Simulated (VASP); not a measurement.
# RbBr (Fm-3m) in VASP: elastic constants with PBEsol

Aim: the elastic constants of RbBr with PBEsol.

Program: VASP 6.6.1. These are calculated values, not measurements. Logs are shortened: lines on timing, memory, paths and dates and some standing lists are left out, and cuts for length are marked.

## (1) The cell of the first run

Symmetry: Fm-3m, No. 225, cubic system. Conventional cell: a = 6.844 Å, b = 6.844 Å, c = 6.844 Å, α = 90.00°, β = 90.00°, γ = 90.00°. Within 4.5 Å of Rb (site symmetry m-3m) lie 6 Br at 3.42 Å. Within 4.5 Å of Br (site symmetry m-3m) lie 6 Rb at 3.42 Å.

## (2) Elastic constants, PBEsol

The input, INCAR:

```
SYSTEM = RbBr
PREC     = Accurate       ! precision mode
ENCUT    = 600            ! plane-wave cutoff, eV
EDIFF    = 1E-8           ! SCF threshold, eV
ISMEAR   = 0              ! smearing method
SIGMA    = 0.02           ! smearing width, eV
LREAL    = .False.        ! projectors in reciprocal space
LASPH    = .True.         ! aspherical terms in the spheres
NELM     = 60             ! most SCF steps
ALGO     = Normal         ! electronic algorithm
ISIF     = 3              ! what is computed and relaxed
LWAVE    = .False.        ! write WAVECAR
LCHARG   = .False.        ! write CHGCAR
GGA      = PS             ! functional
IBRION   = 6              ! ionic algorithm
NFREE    = 2            
POTIM    = 0.015          ! step
NSW      = 1              ! ionic steps
```

The input, KPOINTS:

```
Automatic mesh
0
Gamma
  6 6 6
  0 0 0
```

The input, POSCAR:

```
RbBr
1.0
    0.0000000000      3.4219292873      3.4219292873
    3.4219292873      0.0000000000      3.4219292873
    3.4219292873      3.4219292873      0.0000000000
Rb Br
1 1
Direct
    0.0000000000      0.0000000000      0.0000000000
    0.5000000000      0.5000000000      0.5000000000
```

Potentials or basis: VASP PAW PBE potentials, release 64 (Rb_sv, Br).

The run is started by

```
cat potpaw_PBE.64/Rb_sv/POTCAR potpaw_PBE.64/Br/POTCAR > POTCAR
mpirun -np 1 vasp_std > vasp.out
```

OUTCAR:

```text
SYSTEM = RbBr
   PREC = Accurate
   ENCUT = 600
   EDIFF = 1E-8
   ISMEAR = 0
   LREAL = .False.
   LASPH = .True.
   NELM = 60
   ISIF = 3
   GGA = PS
   IBRION = 6
   NFREE = 2
   POTIM = 0.015
   NSW = 1

 ion  position               nearest neighbor table
   1  0.000  0.000  0.000-   2 3.42   2 3.42   2 3.42   2 3.42   2 3.42   2 3.42
   2  0.500  0.500  0.500-   1 3.42   1 3.42   1 3.42   1 3.42   1 3.42   1 3.42

  LATTYP: Found a face centered cubic cell.
 ALAT       =     6.8438585746

  Lattice vectors:

 A1 = (   0.0000000000,   3.4219292873,   3.4219292873)
 A2 = (   3.4219292873,   0.0000000000,   3.4219292873)
 A3 = (   3.4219292873,   3.4219292873,   0.0000000000)

Analysis of symmetry for initial positions (statically):
=====================================================================
 Subroutine PRICEL returns:
 Original cell was already a primitive cell.

 Routine SETGRP: Setting up the symmetry group for a
 face centered cubic supercell.

 Subroutine GETGRP returns: Found 48 space group operations
 (whereof 48 operations were pure point group operations)
 out of a pool of 48 trial point group operations.

The static configuration has the point symmetry O_h .

Analysis of symmetry for dynamics (positions and initial velocities):
=====================================================================
 Subroutine PRICEL returns:
 Original cell was already a primitive cell.

 Routine SETGRP: Setting up the symmetry group for a
 face centered cubic supercell.

 Subroutine GETGRP returns: Found 48 space group operations
 (whereof 48 operations were pure point group operations)
 out of a pool of 48 trial point group operations.

The dynamic configuration has the point symmetry O_h .

 Subroutine INISYM returns: Found 48 space group operations
 (whereof 48 operations are pure point group operations),
 and found     1 'primitive' translations

----------------------------------------------------------------------------------------

                                     Primitive cell

  volume of cell :      80.1388

  direct lattice vectors                    reciprocal lattice vectors
     0.000000000  3.421929287  3.421929287    -0.146116403  0.146116403  0.146116403
     3.421929287  0.000000000  3.421929287     0.146116403 -0.146116403  0.146116403
     3.421929287  3.421929287  0.000000000     0.146116403  0.146116403 -0.146116403

  length of vectors
     4.839338808  4.839338808  4.839338808     0.253081034  0.253081034  0.253081034

  position of ions in fractional coordinates (direct lattice)
     0.000000000  0.000000000  0.000000000
     0.500000000  0.500000000  0.500000000

  ion indices of the primitive-cell ions
   primitive index   ion index
                 1           1
                 2           2

----------------------------------------------------------------------------------------

 KPOINTS: Automatic mesh

Automatic generation of k-mesh.
 Grid dimensions read from file:
 generate k-points for:    6    6    6

 Generating k-lattice:

  Cartesian coordinates                     Fractional coordinates (reciprocal lattice)
    -0.024352734  0.024352734  0.024352734     0.166666667  0.000000000  0.000000000
     0.024352734 -0.024352734  0.024352734     0.000000000  0.166666667  0.000000000
     0.024352734  0.024352734 -0.024352734     0.000000000  0.000000000  0.166666667

  Length of vectors
     0.042180172  0.042180172  0.042180172

  Shift w.r.t. Gamma in fractional coordinates (k-lattice)
     0.000000000  0.000000000  0.000000000

 Subroutine IBZKPT returns following result:
 ===========================================

 Found     16 irreducible k-points:

 Following reciprocal coordinates:
            Coordinates               Weight
  0.000000  0.000000  0.000000      1.000000
  0.166667  0.000000  0.000000      8.000000
[... 55 lines left out ...]
  Thomas-Fermi vector in A             =   2.085791
   LORBIT       =      0    0 simple, 1 ext, 2 COOP (PROOUT), +10 PAW based schemes
   GGA     = PS    functional components
   LHFCALC =     F    Hartree Fock is set to
   AEXX    =    0.0000 exact exchange contribution
   IVDW    =     0    specifies the selected vdW correction
   LEPSILON=     F    determine dielectric tensor
   LRPA    =     F    only Hartree local field effects (RPA)
 finite differences with symmetry
 non-spin polarized calculation
 Gauss-broadening in eV      SIGMA  =   0.02
  energy-cutoff  :      600.00
  volume of cell :       80.14
 maximum number of plane-waves:      2698
 NGX is ok and might be reduce to    40
   NGX = 19   NGY = 19   NGZ = 19

--------------------------------------- Ionic step        1  -------------------------------------------

 number of electron      16.0000001 magnetization

 Free energy of the ion-electron system (eV)
  ---------------------------------------------------
  ext. energy  EPLUGINS =         0.00000000
  ---------------------------------------------------
  free energy    TOTEN  =        -6.35539137 eV

  energy without entropy =       -6.35539137  energy(sigma->0) =       -6.35539137

------------------------ aborting loop because EDIFF is reached ----------------------------------------

  FORCE on cell =-STRESS in cart. coord.  units (eV):
  Direction    XX          YY          ZZ          XY          YZ          ZX
  --------------------------------------------------------------------------------------
  -------------------------------------------------------------------------------------
  Total        0.0201909      0.0201909      0.0201909     -0.0000000     -0.0000000      0.0000000
  in kB        0.4036669      0.4036669      0.4036669     -0.0000000     -0.0000000      0.0000000
  external PRESSURE =       0.4036669 kB  Pullay stress =       0.0000000 kB
[... 89 lines left out ...]
  FREE ENERGIE OF THE ION-ELECTRON SYSTEM (eV)
  ---------------------------------------------------
  free  energy   TOTEN  =        -6.3530285080 eV

  energy  without entropy=       -6.3530285080  energy(sigma->0) =       -6.35302851

[... ionic steps 4 to 14 ...]

--------------------------------------- Ionic step       15  -------------------------------------------

 number of electron      16.0000001 magnetization

------------------------ aborting loop because EDIFF is reached ----------------------------------------
[... 67 lines left out ...]
--------------------------------------- Ionic step       17  -------------------------------------------

 number of electron      16.0000000 magnetization

 Free energy of the ion-electron system (eV)
  ---------------------------------------------------
  ext. energy  EPLUGINS =         0.00000000
  ---------------------------------------------------
  free energy    TOTEN  =        -6.35526411 eV

  energy without entropy =       -6.35526411  energy(sigma->0) =       -6.35526411

 E-fermi :  -1.7136     XC(G=0):  -7.4238

 val. band max:       -1.8287570226   @ k =   0.0000   0.0000   0.0000
 cond. band min:       2.3930783975   @ k =   0.0000   0.0000   0.0000
 fundamental gap:      4.2218354201
 Fermi energy:        -1.7136042985

 k-point     1 :       0.0000    0.0000    0.0000
  band No.  band energies     occupation
      1     -26.1744      2.00000
      2     -14.0269      2.00000
      3     -10.2624      2.00000
      4     -10.2624      2.00000
      5     -10.2624      2.00000
      6      -1.8288      2.00000
      7      -1.8288      2.00000
      8      -1.8288      2.00000
      9       2.3931      0.00000
     10       5.3721      0.00000
     11       5.3722      0.00000
     12       5.3722      0.00000
[... 331 lines left out ...]
 k-point    24 :       0.0000   -0.3333    0.3333
  band No.  band energies     occupation
      1     -26.1623      2.00000
      2     -14.0179      2.00000
      3     -10.3989      2.00000
      4     -10.2975      2.00000
      5     -10.2708      2.00000
      6      -2.4935      2.00000
      7      -2.2064      2.00000
      8      -2.1509      2.00000
      9       4.8209      0.00000
     10       5.8182      0.00000
     11       6.5912      0.00000
     12       6.9231      0.00000

 [... further k-points ...]
[... 5 lines left out ...]
  --------------------------------------------------------------------------------------
  -------------------------------------------------------------------------------------
  Total        0.0224607      0.0203446      0.0203446      0.0000000     -0.0000000     -0.0000000
  in kB        0.4490467      0.4067397      0.4067397      0.0000000     -0.0000000     -0.0000000
  external PRESSURE =       0.4208421 kB  Pullay stress =       0.0000000 kB
[... 17 lines left out ...]
  FREE ENERGIE OF THE ION-ELECTRON SYSTEM (eV)
  ---------------------------------------------------
  free  energy   TOTEN  =        -6.3552641142 eV

  energy  without entropy=       -6.3552641142  energy(sigma->0) =       -6.35526411

 INTERNAL STRAIN TENSORS FROM STRAINED CELLS
 ============================================

 INTERNAL STRAIN TENSOR FOR ION    1 for displacements in x,y,z  (eV/Angst):
          X           Y           Z          XY          YZ          ZX
  --------------------------------------------------------------------------------
  x    -0.00000    -0.00000     0.00000     0.00000     0.00000     0.00000
  y    -0.00000     0.00000    -0.00000     0.00000    -0.00000     0.00000
  z    -0.00000    -0.00000    -0.00000     0.00000    -0.00000    -0.00000

 INTERNAL STRAIN TENSORS FROM DISPLACED ATOMS
 ============================================

 INTERNAL STRAIN TENSOR FOR ION    1 for displacements in x,y,z  (eV/Angst):
          X           Y           Z          XY          YZ          ZX
  --------------------------------------------------------------------------------
  x     0.00000     0.00000     0.00000     0.00000     0.00000     0.00000
  y     0.00000     0.00000     0.00000     0.00000     0.00000     0.00000
  z     0.00000     0.00000     0.00000     0.00000     0.00000     0.00000

 INTERNAL STRAIN TENSOR FOR ION    2 for displacements in x,y,z  (eV/Angst):
          X           Y           Z          XY          YZ          ZX
  --------------------------------------------------------------------------------
  x     0.00000     0.00000     0.00000     0.00000     0.00000     0.00000
  y     0.00000     0.00000     0.00000     0.00000     0.00000     0.00000
  z     0.00000     0.00000     0.00000     0.00000     0.00000     0.00000

 Eigenvectors and eigenvalues of the dynamical matrix
 ----------------------------------------------------

   1 f  =    2.581106 THz    16.217567 2PiTHz   86.096429 cm-1    10.674592 meV
             X         Y         Z           dx          dy          dz
      0.000000  0.000000  0.000000    -0.694649   -0.000000   -0.000000
      3.421929  3.421929  3.421929     0.719349   -0.000000   -0.000000
[... 21 lines left out ...]
   6 f/i=    0.001654 THz     0.010395 2PiTHz    0.055184 cm-1     0.006842 meV
             X         Y         Z           dx          dy          dz
      0.000000  0.000000  0.000000     0.713350   -0.068814   -0.062131
      3.421929  3.421929  3.421929     0.688855   -0.066452   -0.059998

--------------------------------------------------------------------------------------------------------

 ELASTIC MODULI CONTR FROM IONIC RELAXATION (kBar)
 Direction    XX          YY          ZZ          XY          YZ          ZX
 --------------------------------------------------------------------------------
 XX           0.0000      0.0000      0.0000      0.0000      0.0000      0.0000
 YY           0.0000      0.0000      0.0000      0.0000      0.0000      0.0000
 ZZ           0.0000      0.0000      0.0000      0.0000      0.0000      0.0000
 XY           0.0000      0.0000      0.0000      0.0000      0.0000      0.0000
 YZ           0.0000      0.0000      0.0000      0.0000      0.0000      0.0000
 ZX           0.0000      0.0000      0.0000      0.0000      0.0000      0.0000
 --------------------------------------------------------------------------------

 TOTAL ELASTIC MODULI (kBar)
 Direction    XX          YY          ZZ          XY          YZ          ZX
 --------------------------------------------------------------------------------
 XX         340.0906     41.3119     41.3119      0.0000     -0.0000     -0.0000
 YY          41.3119    340.0906     41.3119     -0.0000      0.0000      0.0000
 ZZ          41.3119     41.3119    340.0906      0.0000      0.0000      0.0000
 XY           0.0000     -0.0000      0.0000     39.8109      0.0000     -0.0000
 YZ          -0.0000      0.0000      0.0000      0.0000     39.8109      0.0000
 ZX          -0.0000      0.0000      0.0000     -0.0000      0.0000     39.8109
 --------------------------------------------------------------------------------
```

Run time: 4.8 min. Hardware: 1 thread of Intel Xeon 6975P-C (Granite Rapids), shared host; peak memory 0.33 GiB.

Results:

* Elastic constants C11, C12, C44: 34, 4, 4 GPa
* Voigt bulk modulus: 14 GPa
* Highest phonon frequency at Γ, LO-TO splitting left out: 86 cm⁻¹

Phonon frequencies in cm⁻¹ (negative: imaginary):
| q point | frequencies |
| --- | --- |
| (0.000, 0.000, 0.000) | 0 0 0 86 86 86 |

Elastic tensor in Voigt notation (GPa, in the Cartesian axes of the cell as first typed):
```
34  4  4  0  0  0
 4 34  4  0  0  0
 4  4 34  0  0  0
 0  0  0  4  0  0
 0  0  0  0  4  0
 0  0  0  0  0  4
```

Clamped-ion elastic tensor (GPa):
```
34  4  4  0  0  0
 4 34  4  0  0  0
 4  4 34  0  0  0
 0  0  0  4  0  0
 0  0  0  0  4  0
 0  0  0  0  0  4
```

Caveat: the PAW data sets were made with another functional, which shifts forces and pressure a little.
